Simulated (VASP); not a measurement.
## HfB2: electronic free energy of the static lattice less the lowest against volume, fitted and tested on a withheld row

System: HfB2, 1 Hf and 2 B in the cell, space group P6/mmm. From the study “A VASP study of HfB2 (PBEsol): structure first, properties next”.

Method: PBEsol; plane waves and PAW (Hf_pv, B) (VASP 6.6.1). Settings shared by all rows: PAW datasets (Hf_pv, B), PAW release PBE 64, 7×7×6 k-mesh, ENCUT 420 eV, ISMEAR 0, SIGMA 0.05 eV. Spin-orbit coupling is left out, and with elements this heavy it would split and shift bands near the Fermi level. The k-sampling is coarse for a metal, so the Fermi level, pressures and the shape of the cell carry errors. No search among competing phases was made, and a listed structure need not be the one stable at ambient conditions. All values are for a static lattice at zero temperature.

Each row is one run; the cell is scaled evenly and the fractional positions agree within 0.0002.

The table, with one value held back:

| volume (Å³/atom) | electronic free energy of the static lattice less the lowest (meV/atom) |
| --- | --- |
| 9.1474 | 32.45 |
| 9.342 | 14.00 |
| 9.5367 | 3.43 |
| 9.7313 | 0.00 |
| 9.9259 | 3.04 |
| 10.121 | 11.97 |
| 10.315 | ? |

Choose a law, fit it, and give the withheld electronic free energy of the static lattice less the lowest (volume = 10.315 Å³/atom).

**Law.** Energy against volume follows the Birch–Murnaghan form, which is a polynomial in the Eulerian strain: third order, a cubic in t = (V/9.7313)^(−2/3) − 1. In symbols, E = c0 + c1 t + c2 t² + c3 t³, with electronic free energy of the static lattice less the lowest in meV/atom.

**Fit.** Least squares on 6 rows gives c0 = 9.8480e-4, c1 = 6.649, c2 = 18168.2 and c3 = -734.653.

| volume (Å³/atom) | t | computed | fit | computed − fit |
| --- | --- | --- | --- | --- |
| 9.1474 | 0.042115 | 32.45 | 32.450 | 0.000 |
| 9.342 | 0.027592 | 14.00 | 14.001 | -0.001 |
| 9.5367 | 0.013558 | 3.43 | 3.429 | 0.001 |
| 9.7313 | 0 | 0.00 | 0.001 | -0.001 |
| 9.9259 | -0.013113 | 3.04 | 3.040 | 0.000 |
| 10.121 | -0.025837 | 11.97 | 11.970 | 0.000 |

The slope vanishes at t = -1.83e-4, so the minimum lies at V = 9.7313 × (1 + t)^(−3/2) = 9.734 Å³/atom. There B = V d²E/dV² = (4/9)(1 + t)² (d²E/dt²) / V = 266 GPa.

Shape and fractional positions are held, so this modulus can lie above that of a cell free to relax.

**Prediction.** At volume = 10.315 Å³/atom, t = -0.03809, so the law predicts 26.148 meV/atom. The computed value is 26.21 meV/atom, 0.062 above the prediction. The row lies beyond the fitted rows, so this is an extrapolation.

What the underlying runs cost (VASP, SCF, PBEsol, HfB2, 3 atoms, k-mesh 7×7×6, cutoff 420 eV): 3 runs, 2.8 to 3.4 s each, on 2 MPI ranks of AMD EPYC 9R45 (Zen 5), shared host.

[Hosts, paths, dates, database ids (printed as entryN), source tags and the programs' standing remarks are cut or masked in the printed files.]

[A measured line is paired with the nearest computed mode of its activity, which favours agreement.]

[In band tables of VASP the shares of atoms and orbitals are scaled to a sum of 1 inside the atoms' spheres.]
